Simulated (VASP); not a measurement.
# LiMg (Pm-3m) in VASP: a series of runs

Runs on LiMg. Level: r2SCAN. Tasks: single point.

All numbers are computed with VASP 6.6.1; they aren't measurements. Logs are shortened: lines on timing, memory, paths and dates and some standing lists are left out, and cuts for length are marked.

### 1 The cell of the first run

Symmetry: Pm-3m, No. 221, cubic system. Conventional cell: a = 3.273 Å, b = 3.273 Å, c = 3.273 Å, α = 90.00°, β = 90.00°, γ = 90.00°. Within 3.7 Å of Li (site symmetry m-3m) lie 8 Mg at 2.83 Å and 6 Li at 3.27 Å. Within 3.7 Å of Mg (site symmetry m-3m) lie 8 Li at 2.83 Å and 6 Mg at 3.27 Å.

### 2 Single point, r2SCAN

Input file POSCAR:

```
LiMg
1.0
    3.2728521629      0.0000000000      0.0000000000
    0.0000000000      3.2728521629      0.0000000000
    0.0000000000      0.0000000000      3.2728521629
Li Mg
1 1
Direct
    0.0000000000      0.0000000000      0.0000000000
    0.5000000000      0.5000000000      0.5000000000
```

Input file INCAR.step1:

```
SYSTEM = LiMg
ALGO = Normal
EDIFF = 1E-4
ENCUT = 520
GGA = PE
ISMEAR = -1
LASPH = .True.
LCHARG = .False.
LREAL = .False.
LWAVE = .True.
NBANDS = 10
NELM = 100
PREC = Accurate
SIGMA = 0.1
```

Input file INCAR.step2:

```
SYSTEM = LiMg
ALGO = Normal
EDIFF = 1E-7
ENCUT = 520
ISIF = 2
ISMEAR = -1
ISTART = 1
LASPH = .True.
LCHARG = .True.
LELF = .True.
LMIXTAU = .True.
LREAL = .False.
LVHAR = .True.
LWAVE = .False.
METAGGA = R2SCAN
NBANDS = 10
NELM = 100
PREC = Accurate
SIGMA = 0.1
```

Input file KPOINTS:

```
k-points
0
Gamma
  7 7 7
  0 0 0
```

Potentials or basis: VASP PAW PBE potentials, release 64 (Li_sv, Mg).

Started as:

```
> cat potpaw_PBE.64/Li_sv/POTCAR potpaw_PBE.64/Mg/POTCAR > POTCAR
> cp INCAR.step1 INCAR
> mpirun -np 1 vasp_std > vasp.out
> cp INCAR.step2 INCAR
> mpirun -np 1 vasp_std > vasp.out
```

OUTCAR:

```text
SYSTEM = LiMg
   EDIFF = 1E-7
   ENCUT = 520
   ISIF = 2
   ISMEAR = -1
   ISTART = 1
   LASPH = .True.
   LREAL = .False.
   METAGGA = R2SCAN
   NELM = 100
   PREC = Accurate

 ion  position               nearest neighbor table
   1  0.000  0.000  0.000-   2 2.83   2 2.83   2 2.83   2 2.83   2 2.83   2 2.83   2 2.83   2 2.83

   2  0.500  0.500  0.500-   1 2.83   1 2.83   1 2.83   1 2.83   1 2.83   1 2.83   1 2.83   1 2.83

  LATTYP: Found a simple cubic cell.
 ALAT       =     3.2728521629

  Lattice vectors:

 A1 = (   3.2728521629,   0.0000000000,   0.0000000000)
 A2 = (   0.0000000000,   3.2728521629,   0.0000000000)
 A3 = (   0.0000000000,   0.0000000000,   3.2728521629)

Analysis of symmetry for initial positions (statically):
=====================================================================
 Subroutine PRICEL returns:
 Original cell was already a primitive cell.

 Routine SETGRP: Setting up the symmetry group for a
 simple cubic supercell.

 Subroutine GETGRP returns: Found 48 space group operations
 (whereof 48 operations were pure point group operations)
 out of a pool of 48 trial point group operations.

The static configuration has the point symmetry O_h .

Analysis of symmetry for dynamics (positions and initial velocities):
=====================================================================
 Subroutine PRICEL returns:
 Original cell was already a primitive cell.

 Routine SETGRP: Setting up the symmetry group for a
 simple cubic supercell.

 Subroutine GETGRP returns: Found 48 space group operations
 (whereof 48 operations were pure point group operations)
 out of a pool of 48 trial point group operations.

The dynamic configuration has the point symmetry O_h .

 Subroutine INISYM returns: Found 48 space group operations
 (whereof 48 operations are pure point group operations),
 and found     1 'primitive' translations

----------------------------------------------------------------------------------------

                                     Primitive cell

  volume of cell :      35.0574

  direct lattice vectors                    reciprocal lattice vectors
     3.272852163  0.000000000  0.000000000     0.305543896  0.000000000  0.000000000
     0.000000000  3.272852163  0.000000000     0.000000000  0.305543896  0.000000000
     0.000000000  0.000000000  3.272852163     0.000000000  0.000000000  0.305543896

  length of vectors
     3.272852163  3.272852163  3.272852163     0.305543896  0.305543896  0.305543896

  position of ions in fractional coordinates (direct lattice)
     0.000000000  0.000000000  0.000000000
     0.500000000  0.500000000  0.500000000

  ion indices of the primitive-cell ions
   primitive index   ion index
                 1           1
                 2           2

----------------------------------------------------------------------------------------

 KPOINTS: k-points

Automatic generation of k-mesh.
 Grid dimensions read from file:
 generate k-points for:    7    7    7

 Generating k-lattice:

  Cartesian coordinates                     Fractional coordinates (reciprocal lattice)
     0.043649128  0.000000000  0.000000000     0.142857143  0.000000000  0.000000000
     0.000000000  0.043649128  0.000000000     0.000000000  0.142857143  0.000000000
     0.000000000  0.000000000  0.043649128     0.000000000  0.000000000  0.142857143

  Length of vectors
     0.043649128  0.043649128  0.043649128

  Shift w.r.t. Gamma in fractional coordinates (k-lattice)
     0.000000000  0.000000000  0.000000000

 Subroutine IBZKPT returns following result:
 ===========================================

 Found     20 irreducible k-points:

 Following reciprocal coordinates:
            Coordinates               Weight
  0.000000  0.000000  0.000000      1.000000
  0.142857  0.000000  0.000000      6.000000
  0.285714  0.000000  0.000000      6.000000
  0.428571  0.000000  0.000000      6.000000
  0.142857  0.142857  0.000000     12.000000
  0.285714  0.142857  0.000000     24.000000
[... 12 lines left out ...]
  0.428571  0.428571  0.285714     24.000000
  0.428571  0.428571  0.428571      8.000000
   k-points           NKPTS =     20   k-points in BZ     NKDIM =     20   number of bands    NBANDS=     10
   number of dos      NEDOS =    301   number of ions     NIONS =      2
   total plane-waves  NPLWV =  13824
   dimension x,y,z NGX =    24 NGY =   24 NGZ =   24
   dimension x,y,z NGXF=    48 NGYF=   48 NGZF=   48
   ions per type =               1   1
   NGX,Y,Z   is equivalent  to a cutoff of  12.19, 12.19, 12.19 a.u.
   NGXF,Y,Z  is equivalent  to a cutoff of  24.38, 24.38, 24.38 a.u.
 SYSTEM =  LiMg
   PREC   = accura    normal or accurate (medium, high low for compatibility)
   ISTART =      1    job   : 0-new  1-cont  2-samecut
   ICHARG =      0    charge: 1-file 2-atom 10-const
   ISPIN  =      1    spin polarized calculation?
   LNONCOLLINEAR =      F non collinear calculations
   LSORBIT =      F    spin-orbit coupling
   LASPH  =      T    aspherical Exc in radial PAW
   ENCUT  =  520.0 eV  38.22 Ry    6.18 a.u.   6.09  6.09  6.09*2*pi/ulx,y,z
   NELM   =    100;   NELMIN=  2; NELMDL=  0     # of ELM steps
   EDIFF  = 0.1E-06   stopping-criterion for ELM
   LREAL  =      F    real-space projection
   EDIFFG = 0.1E-05   stopping-criterion for IOM
   NSW    =      0    number of steps for IOM
   IBRION =     -1    ionic relax: 0-MD 1-quasi-New 2-CG
   NFREE  =      0    steps in history (QN), initial steepest desc. (CG)
   ISIF   =      2    stress and relaxation
   ISYM   =      2    0-nonsym 1-usesym 2-fastsym
   POTIM  = 0.5000    time-step for ionic-motion
   TEBEG  =    0.0;   TEEND  =   0.0 temperature during run
   PSTRESS=    0.0 pullay stress
   NELECT =       5.0000    total number of electrons
   NUPDOWN=      -1.0000    fix difference up-down
   EMIN   =  10.00;   EMAX   =-10.00  energy-range for DOS
   EFERMI =   0.00;   METHOD = LEGACY
   ISMEAR =    -1;   SIGMA  =   0.10  broadening in eV -4-tet -1-fermi 0-gaus
   EFERMI_NEDOS =   21; number of points for ismear=-14 and -15
   IALGO  =     38    algorithm
   IMIX   =      4    mixing-type and parameters
     AMIX     =   0.40;   BMIX     =  1.00
     AMIX_MAG =   1.60;   BMIX_MAG =  1.00
  volume/ion in A,a.u.               =      17.53       118.29
  Fermi-wavevector in a.u.,A,eV,Ry     =   0.855339  1.616357  9.954095  0.731605
  Thomas-Fermi vector in A             =   1.972074
   LORBIT       =      0    0 simple, 1 ext, 2 COOP (PROOUT), +10 PAW based schemes
   METAGGA = R2SCAN    functional components
   LHFCALC =     F    Hartree Fock is set to
   AEXX    =    0.0000 exact exchange contribution
   IVDW    =     0    specifies the selected vdW correction
   LEPSILON=     F    determine dielectric tensor
   LRPA    =     F    only Hartree local field effects (RPA)
 non-spin polarized calculation
  energy-cutoff  :      520.00
  volume of cell :       35.06
 maximum number of plane-waves:       961
   NGX = 13   NGY = 13   NGZ = 13

 number of electron       5.0000007 magnetization

 Free energy of the ion-electron system (eV)
  ---------------------------------------------------
  ext. energy  EPLUGINS =         0.00000000
  ---------------------------------------------------
  free energy    TOTEN  =        -6.62166392 eV

  energy without entropy =       -6.60957471  energy(sigma->0) =       -6.61561932

 E-fermi :   2.4508     XC(G=0):  -8.9984

 val. band max:        2.3490689841   @ k =   0.4286   0.2857   0.2857
 cond. band min:       2.8043864344   @ k =   0.2857   0.0000   0.0000
 fundamental gap:      0.4553174502
 Fermi energy:         2.4507850990

 k-point     1 :       0.0000    0.0000    0.0000
  band No.  band energies     occupation
      1     -45.1005      2.00000
      2      -3.9088      2.00000
      3       8.4825      0.00000
      4       8.4825      0.00000
      5       8.4825      0.00000
      6       8.9357      0.00000
      7       8.9357      0.00000
      8      17.3375      0.00000
      9      21.3249      0.00000
     10      21.3249      0.00000

 k-point     2 :       0.1429    0.0000    0.0000
  band No.  band energies     occupation
      1     -45.0998      2.00000
      2      -3.6463      2.00000
      3       5.5482      0.00000
      4       8.7509      0.00000
      5       8.7509      0.00000
      6       9.2302      0.00000
      7      12.0240      0.00000
      8      17.5406      0.00000
      9      18.4949      0.00000
     10      18.4949      0.00000

 k-point     3 :       0.2857    0.0000    0.0000
  band No.  band energies     occupation
      1     -45.0983      2.00000
      2      -2.8730      2.00000
      3       2.8044      0.05661
      4       9.5458      0.00000
      5       9.5458      0.00000
      6      10.0977      0.00000
      7      14.6689      0.00000
      8      15.5579      0.00000
      9      15.5579      0.00000
     10      16.8437      0.00000

 k-point     4 :       0.4286    0.0000    0.0000
  band No.  band energies     occupation
      1     -45.0971      2.00000
      2      -1.6968      2.00000
      3       0.6343      2.00000
      4      10.7616      0.00000
      5      10.7616      0.00000
      6      11.3892      0.00000
      7      13.2466      0.00000
      8      13.2466      0.00000
      9      14.3350      0.00000
     10      15.7092      0.00000

 k-point     5 :       0.1429    0.1429    0.0000
  band No.  band energies     occupation
      1     -45.0991      2.00000
      2      -3.3829      2.00000
      3       5.2502      0.00000
      4       6.5872      0.00000
      5       9.0205      0.00000
      6      11.1858      0.00000
      7      13.2782      0.00000
      8      15.6486      0.00000
      9      18.2236      0.00000
     10      18.5874      0.00000

 k-point     6 :       0.2857    0.1429    0.0000
  band No.  band energies     occupation
      1     -45.0976      2.00000
      2      -2.6057      2.00000
      3       2.9759      0.01042
      4       6.9819      0.00000
      5       9.8199      0.00000
      6      12.0331      0.00000
      7      12.9730      0.00000
      8      15.8270      0.00000
      9      15.8821      0.00000
     10      17.7489      0.00000
[... 131 lines left out ...]
 k-point    17 :       0.2857    0.2857    0.2857
  band No.  band energies     occupation
      1     -45.0941      2.00000
      2      -0.7546      2.00000
      3       4.0999      0.00000
      4       4.0999      0.00000
      5       7.6756      0.00000
      6      10.1627      0.00000
      7      10.1627      0.00000
      8      13.3292      0.00000
      9      16.6883      0.00000
     10      20.3496      0.00000

 k-point    18 :       0.4286    0.2857    0.2857
  band No.  band energies     occupation
      1     -45.0930      2.00000
      2       0.5004      2.00000
      3       2.3491      1.46884
      4       5.5230      0.00000
      5       7.5879      0.00000
      6       7.9768      0.00000
      7       9.6100      0.00000
      8      13.3898      0.00000
      9      14.7696      0.00000
     10      21.6791      0.00000

 k-point    19 :       0.4286    0.4286    0.2857
  band No.  band energies     occupation
      1     -45.0919      2.00000
      2       1.7642      1.99792
      3       2.9501      0.01347
      4       4.6188      0.00000
      5       5.8337      0.00000
      6       8.4028      0.00000
      7       9.0311      0.00000
      8      11.9512      0.00000
      9      13.3316      0.00000
     10      23.5652      0.00000

 k-point    20 :       0.4286    0.4286    0.4286
  band No.  band energies     occupation
      1     -45.0907      2.00000
      2       3.0393      0.00555
      3       4.3650      0.00000
      4       4.3650      0.00000
      5       6.4578      0.00000
      6       6.4578      0.00000
      7       6.6780      0.00000
      8      10.0433      0.00000
      9      12.6361      0.00000
     10      27.4164      0.00000

------------------------ aborting loop because EDIFF is reached ----------------------------------------

  FORCE on cell =-STRESS in cart. coord.  units (eV):
  Direction    XX          YY          ZZ          XY          YZ          ZX
  --------------------------------------------------------------------------------------
  -------------------------------------------------------------------------------------
  Total        0.9246491      0.9246491      0.9246491     -0.0000000      0.0000000     -0.0000000
  in kB       42.2579459     42.2579459     42.2579459     -0.0000000      0.0000000     -0.0000000
  external PRESSURE =      42.2579459 kB  Pullay stress =       0.0000000 kB

 VOLUME and BASIS-vectors are now :
 -----------------------------------------------------------------------------
  energy-cutoff  :      520.00
  volume of cell :       35.06
      direct lattice vectors                 reciprocal lattice vectors
     3.272852163  0.000000000  0.000000000     0.305543896  0.000000000  0.000000000
     0.000000000  3.272852163  0.000000000     0.000000000  0.305543896  0.000000000
     0.000000000  0.000000000  3.272852163     0.000000000  0.000000000  0.305543896

 POSITION                                       TOTAL-FORCE (eV/Angst)
 -----------------------------------------------------------------------------------
      0.00000      0.00000      0.00000         0.000000      0.000000      0.000000
      1.63643      1.63643      1.63643         0.000000      0.000000      0.000000
 -----------------------------------------------------------------------------------
    total drift:                                0.000000      0.000000     -0.000000

  FREE ENERGIE OF THE ION-ELECTRON SYSTEM (eV)
  ---------------------------------------------------
  free  energy   TOTEN  =        -6.6216639206 eV

  energy  without entropy=       -6.6095747120  energy(sigma->0) =       -6.61561932
```

Run time: 51 s. Hardware: 1 thread of Intel Xeon 8259CL, shared host; peak memory 0.15 GiB.

What came out:

| Property | Result |
| --- | --- |
| Free energy | -6.6217 eV |
| Band gap on the k mesh | zero (an odd number of electrons rules out a gap without spin polarisation) |

Caveat: the cutoff is under 1.25 times the usual one of these potentials, so pressure, stress and relaxed cells hold a basis-set (Pulay) error; the PAW data sets were made with another functional, which shifts forces and pressure a little.

[end of part 1 of 2]
